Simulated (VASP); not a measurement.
# LuSb (Fm-3m) in VASP: notebook

The runs below take LuSb through single point, relaxation of cell and atoms, with PBEsol.

Program: VASP 6.6.1. These are calculated values, not measurements. Logs are shortened: lines on timing, memory, paths and dates and some standing lists are left out, and cuts for length are marked.

## (1) The cell of the first run

Symmetry: Fm-3m, No. 225, cubic system. Conventional cell: a = 6.079 Å, b = 6.079 Å, c = 6.079 Å, α = 90.00°, β = 90.00°, γ = 90.00°. Within 4.0 Å of Lu (site symmetry m-3m) lie 6 Sb at 3.04 Å. Within 4.0 Å of Sb (site symmetry m-3m) lie 6 Lu at 3.04 Å.

## (2) Single point, PBEsol

File INCAR:

```
PREC = Accurate ; ENCUT = 520
EDIFF = 1E-6 ; ISMEAR = 0
SIGMA = 0.1 ; LREAL = F
LASPH = T ; NELM = 100
ALGO = Normal ; ISIF = 2
LWAVE = F ; LCHARG = F
GGA = PS ; NBANDS = 22
```

File KPOINTS:

```
regular mesh
0
Gamma
  6 6 6
```

File POSCAR:

```
LuSb
1.0
    0.0000000000      3.0393308489      3.0393308489
    3.0393308489      0.0000000000      3.0393308489
    3.0393308489      3.0393308489      0.0000000000
Lu Sb
1 1
Direct
    0.0000000000      0.0000000000      0.0000000000
    0.5000000000      0.5000000000      0.5000000000
```

Potentials or basis: VASP PAW PBE potentials, release 64 (Lu, Sb).

The run is started by

```
$ cat potpaw_PBE.64/Lu/POTCAR potpaw_PBE.64/Sb/POTCAR > POTCAR
$ mpirun -np 1 vasp_std > vasp.out
```

OUTCAR:

```text
PREC = Accurate
   ENCUT = 520
   EDIFF = 1E-6
   ISMEAR = 0
   LREAL = F
   LASPH = T
   NELM = 100
   ISIF = 2
   GGA = PS

 ion  position               nearest neighbor table
   1  0.000  0.000  0.000-   2 3.04   2 3.04   2 3.04   2 3.04   2 3.04   2 3.04
   2  0.500  0.500  0.500-   1 3.04   1 3.04   1 3.04   1 3.04   1 3.04   1 3.04

  LATTYP: Found a face centered cubic cell.
 ALAT       =     6.0786616978

  Lattice vectors:

 A1 = (   0.0000000000,   3.0393308489,   3.0393308489)
 A2 = (   3.0393308489,   0.0000000000,   3.0393308489)
 A3 = (   3.0393308489,   3.0393308489,   0.0000000000)

Analysis of symmetry for initial positions (statically):
=====================================================================
 Subroutine PRICEL returns:
 Original cell was already a primitive cell.

 Routine SETGRP: Setting up the symmetry group for a
 face centered cubic supercell.

 Subroutine GETGRP returns: Found 48 space group operations
 (whereof 48 operations were pure point group operations)
 out of a pool of 48 trial point group operations.

The static configuration has the point symmetry O_h .

Analysis of symmetry for dynamics (positions and initial velocities):
=====================================================================
 Subroutine PRICEL returns:
 Original cell was already a primitive cell.

 Routine SETGRP: Setting up the symmetry group for a
 face centered cubic supercell.

 Subroutine GETGRP returns: Found 48 space group operations
 (whereof 48 operations were pure point group operations)
 out of a pool of 48 trial point group operations.

The dynamic configuration has the point symmetry O_h .

 Subroutine INISYM returns: Found 48 space group operations
 (whereof 48 operations are pure point group operations),
 and found     1 'primitive' translations

----------------------------------------------------------------------------------------

                                     Primitive cell

  volume of cell :      56.1518

  direct lattice vectors                    reciprocal lattice vectors
     0.000000000  3.039330849  3.039330849    -0.164509895  0.164509895  0.164509895
     3.039330849  0.000000000  3.039330849     0.164509895 -0.164509895  0.164509895
     3.039330849  3.039330849  0.000000000     0.164509895  0.164509895 -0.164509895

  length of vectors
     4.298262907  4.298262907  4.298262907     0.284939497  0.284939497  0.284939497

  position of ions in fractional coordinates (direct lattice)
     0.000000000  0.000000000  0.000000000
     0.500000000  0.500000000  0.500000000

  ion indices of the primitive-cell ions
   primitive index   ion index
                 1           1
                 2           2

----------------------------------------------------------------------------------------

 KPOINTS: regular mesh

Automatic generation of k-mesh.
 Grid dimensions read from file:
 generate k-points for:    6    6    6

 Generating k-lattice:

  Cartesian coordinates                     Fractional coordinates (reciprocal lattice)
    -0.027418316  0.027418316  0.027418316     0.166666667  0.000000000  0.000000000
     0.027418316 -0.027418316  0.027418316     0.000000000  0.166666667  0.000000000
     0.027418316  0.027418316 -0.027418316     0.000000000  0.000000000  0.166666667

  Length of vectors
     0.047489916  0.047489916  0.047489916

  Shift w.r.t. Gamma in fractional coordinates (k-lattice)
     0.000000000  0.000000000  0.000000000

 Subroutine IBZKPT returns following result:
 ===========================================

 Found     16 irreducible k-points:

 Following reciprocal coordinates:
            Coordinates               Weight
  0.000000  0.000000  0.000000      1.000000
  0.166667  0.000000  0.000000      8.000000
  0.333333  0.000000  0.000000      8.000000
  0.500000  0.000000  0.000000      4.000000
  0.166667  0.166667  0.000000      6.000000
  0.333333  0.166667  0.000000     24.000000
[... 8 lines left out ...]
 -0.333333  0.333333  0.166667     24.000000
 -0.333333  0.500000  0.166667     12.000000
   k-points           NKPTS =     16   k-points in BZ     NKDIM =     16   number of bands    NBANDS=     22
   number of dos      NEDOS =    301   number of ions     NIONS =      2
   total plane-waves  NPLWV =  32768
   dimension x,y,z NGX =    32 NGY =   32 NGZ =   32
   dimension x,y,z NGXF=    64 NGYF=   64 NGZF=   64
   ions per type =               1   1
   NGX,Y,Z   is equivalent  to a cutoff of  12.38, 12.38, 12.38 a.u.
   NGXF,Y,Z  is equivalent  to a cutoff of  24.75, 24.75, 24.75 a.u.
 SYSTEM =  unknown system
   PREC   = accura    normal or accurate (medium, high low for compatibility)
   ISTART =      0    job   : 0-new  1-cont  2-samecut
   ICHARG =      2    charge: 1-file 2-atom 10-const
   ISPIN  =      1    spin polarized calculation?
   LNONCOLLINEAR =      F non collinear calculations
   LSORBIT =      F    spin-orbit coupling
   LASPH  =      T    aspherical Exc in radial PAW
   ENCUT  =  520.0 eV  38.22 Ry    6.18 a.u.   7.99  7.99  7.99*2*pi/ulx,y,z
   NELM   =    100;   NELMIN=  2; NELMDL= -5     # of ELM steps
   EDIFF  = 0.1E-05   stopping-criterion for ELM
   LREAL  =      F    real-space projection
   EDIFFG = 0.1E-04   stopping-criterion for IOM
   NSW    =      0    number of steps for IOM
   IBRION =     -1    ionic relax: 0-MD 1-quasi-New 2-CG
   NFREE  =      0    steps in history (QN), initial steepest desc. (CG)
   ISIF   =      2    stress and relaxation
   ISYM   =      2    0-nonsym 1-usesym 2-fastsym
   POTIM  = 0.5000    time-step for ionic-motion
   TEBEG  =    0.0;   TEEND  =   0.0 temperature during run
   PSTRESS=    0.0 pullay stress
   NELECT =      30.0000    total number of electrons
   NUPDOWN=      -1.0000    fix difference up-down
   EMIN   =  10.00;   EMAX   =-10.00  energy-range for DOS
   EFERMI =   0.00;   METHOD = LEGACY
   ISMEAR =     0;   SIGMA  =   0.10  broadening in eV -4-tet -1-fermi 0-gaus
   EFERMI_NEDOS =   21; number of points for ismear=-14 and -15
   IALGO  =     38    algorithm
   IMIX   =      4    mixing-type and parameters
     AMIX     =   0.40;   BMIX     =  1.00
     AMIX_MAG =   1.60;   BMIX_MAG =  1.00
  volume/ion in A,a.u.               =      28.08       189.47
  Fermi-wavevector in a.u.,A,eV,Ry     =   1.328395  2.510303 24.009298  1.764634
  Thomas-Fermi vector in A             =   2.457636
   LORBIT       =      0    0 simple, 1 ext, 2 COOP (PROOUT), +10 PAW based schemes
   GGA     = PS    functional components
   LHFCALC =     F    Hartree Fock is set to
   AEXX    =    0.0000 exact exchange contribution
   IVDW    =     0    specifies the selected vdW correction
   LEPSILON=     F    determine dielectric tensor
   LRPA    =     F    only Hartree local field effects (RPA)
 non-spin polarized calculation
 Gauss-broadening in eV      SIGMA  =   0.10
  energy-cutoff  :      520.00
  volume of cell :       56.15
 maximum number of plane-waves:      1527
   NGX = 15   NGY = 15   NGZ = 15

 number of electron      30.0000010 magnetization

 Free energy of the ion-electron system (eV)
  ---------------------------------------------------
  ext. energy  EPLUGINS =         0.00000000
  ---------------------------------------------------
  free energy    TOTEN  =       -11.52459117 eV

  energy without entropy =      -11.52073991  energy(sigma->0) =      -11.52266554

 E-fermi :   4.5826     XC(G=0): -10.4142

 val. band max:        4.5261479557   @ k =   0.1667   0.1667   0.0000
 cond. band min:       4.5956241654   @ k =   0.3333   0.3333   0.0000
 fundamental gap:      0.0694762097
 Fermi energy:         4.5826066290

 k-point     1 :       0.0000    0.0000    0.0000
  band No.  band energies     occupation
      1     -51.8004      2.00000
      2     -22.4415      2.00000
      3     -22.4415      2.00000
      4     -22.4415      2.00000
      5      -5.5971      2.00000
      6      -0.5067      2.00000
[... 14 lines left out ...]
     21       8.3510      0.00000
     22      11.4981      0.00000

 k-point     2 :       0.1667    0.0000    0.0000
  band No.  band energies     occupation
      1     -51.8001      2.00000
      2     -22.4569      2.00000
      3     -22.4423      2.00000
      4     -22.4423      2.00000
      5      -5.2796      2.00000
      6      -0.5091      2.00000
[... 14 lines left out ...]
     21      10.1604      0.00000
     22      12.2767      0.00000

 k-point     3 :       0.3333    0.0000    0.0000
  band No.  band energies     occupation
      1     -51.7995      2.00000
      2     -22.4871      2.00000
      3     -22.4438      2.00000
      4     -22.4438      2.00000
      5      -4.4657      2.00000
      6      -0.5063      2.00000
[... 14 lines left out ...]
     21      10.4183      0.00000
     22      12.7394      0.00000

 k-point     4 :       0.5000    0.0000    0.0000
  band No.  band energies     occupation
      1     -51.7993      2.00000
      2     -22.5021      2.00000
      3     -22.4445      2.00000
      4     -22.4445      2.00000
      5      -3.8667      2.00000
      6      -0.4838      2.00000
[... 14 lines left out ...]
     21      10.7052      0.00000
     22      12.6191      0.00000

 k-point     5 :       0.1667    0.1667    0.0000
  band No.  band energies     occupation
      1     -51.8000      2.00000
      2     -22.4539      2.00000
      3     -22.4467      2.00000
      4     -22.4467      2.00000
      5      -5.1947      2.00000
      6      -0.5012      2.00000
[... 217 lines left out ...]
 k-point    14 :       0.5000    0.3333    0.1667
  band No.  band energies     occupation
      1     -51.7991      2.00000
      2     -22.4836      2.00000
      3     -22.4641      2.00000
      4     -22.4511      2.00000
      5      -4.1318      2.00000
      6      -0.4935      2.00000
[... 14 lines left out ...]
     21      10.4590      0.00000
     22      12.8241      0.00000

 k-point    15 :      -0.3333    0.3333    0.1667
  band No.  band energies     occupation
      1     -51.7989      2.00000
      2     -22.4865      2.00000
      3     -22.4693      2.00000
      4     -22.4546      2.00000
      5      -3.8570      2.00000
      6      -0.4954      2.00000
[... 14 lines left out ...]
     21      11.1642      0.00000
     22      13.1347      0.00000

 k-point    16 :      -0.3333    0.5000    0.1667
  band No.  band energies     occupation
      1     -51.7988      2.00000
      2     -22.4850      2.00000
      3     -22.4700      2.00000
      4     -22.4620      2.00000
      5      -3.9152      2.00000
      6      -0.4948      2.00000
[... 14 lines left out ...]
     21      10.9313      0.00000
     22      13.9637      0.00000

------------------------ aborting loop because EDIFF is reached ----------------------------------------

  FORCE on cell =-STRESS in cart. coord.  units (eV):
  Direction    XX          YY          ZZ          XY          YZ          ZX
  --------------------------------------------------------------------------------------
  -------------------------------------------------------------------------------------
  Total       -0.7880107     -0.7880107     -0.7880107      0.0000000     -0.0000000      0.0000000
  in kB      -22.4842691    -22.4842691    -22.4842691      0.0000000     -0.0000000      0.0000000
  external PRESSURE =     -22.4842691 kB  Pullay stress =       0.0000000 kB

 VOLUME and BASIS-vectors are now :
 -----------------------------------------------------------------------------
  energy-cutoff  :      520.00
  volume of cell :       56.15
      direct lattice vectors                 reciprocal lattice vectors
     0.000000000  3.039330849  3.039330849    -0.164509895  0.164509895  0.164509895
     3.039330849  0.000000000  3.039330849     0.164509895 -0.164509895  0.164509895
     3.039330849  3.039330849  0.000000000     0.164509895  0.164509895 -0.164509895

 POSITION                                       TOTAL-FORCE (eV/Angst)
 -----------------------------------------------------------------------------------
      0.00000      0.00000      0.00000        -0.000000      0.000000      0.000000
      3.03933      3.03933      3.03933         0.000000     -0.000000     -0.000000
 -----------------------------------------------------------------------------------
    total drift:                                0.000000     -0.000000     -0.000000

  FREE ENERGIE OF THE ION-ELECTRON SYSTEM (eV)
  ---------------------------------------------------
  free  energy   TOTEN  =       -11.5245911667 eV

  energy  without entropy=      -11.5207399093  energy(sigma->0) =      -11.52266554
```

Wall time 33 s (1 thread of Intel Xeon Platinum 8175M at 2.50GHz (Skylake/Cascade Lake), shared host); peak memory 0.19 GiB.

Results:

```yaml
Free_energy: -11.5246 eV
Pressure: -2.2 GPa
Band_gap_on_the_k_mesh: zero (bands 15 and 16 overlap by 1.37 eV)
```

Caveat: the PAW data sets were made with another functional, which shifts forces and pressure a little; spin-orbit coupling is left out, which moves the levels of the heavy elements.

[end of part 1 of 3]

The gap in the log of VASP goes by the Fermi energy; the results here count the filled bands.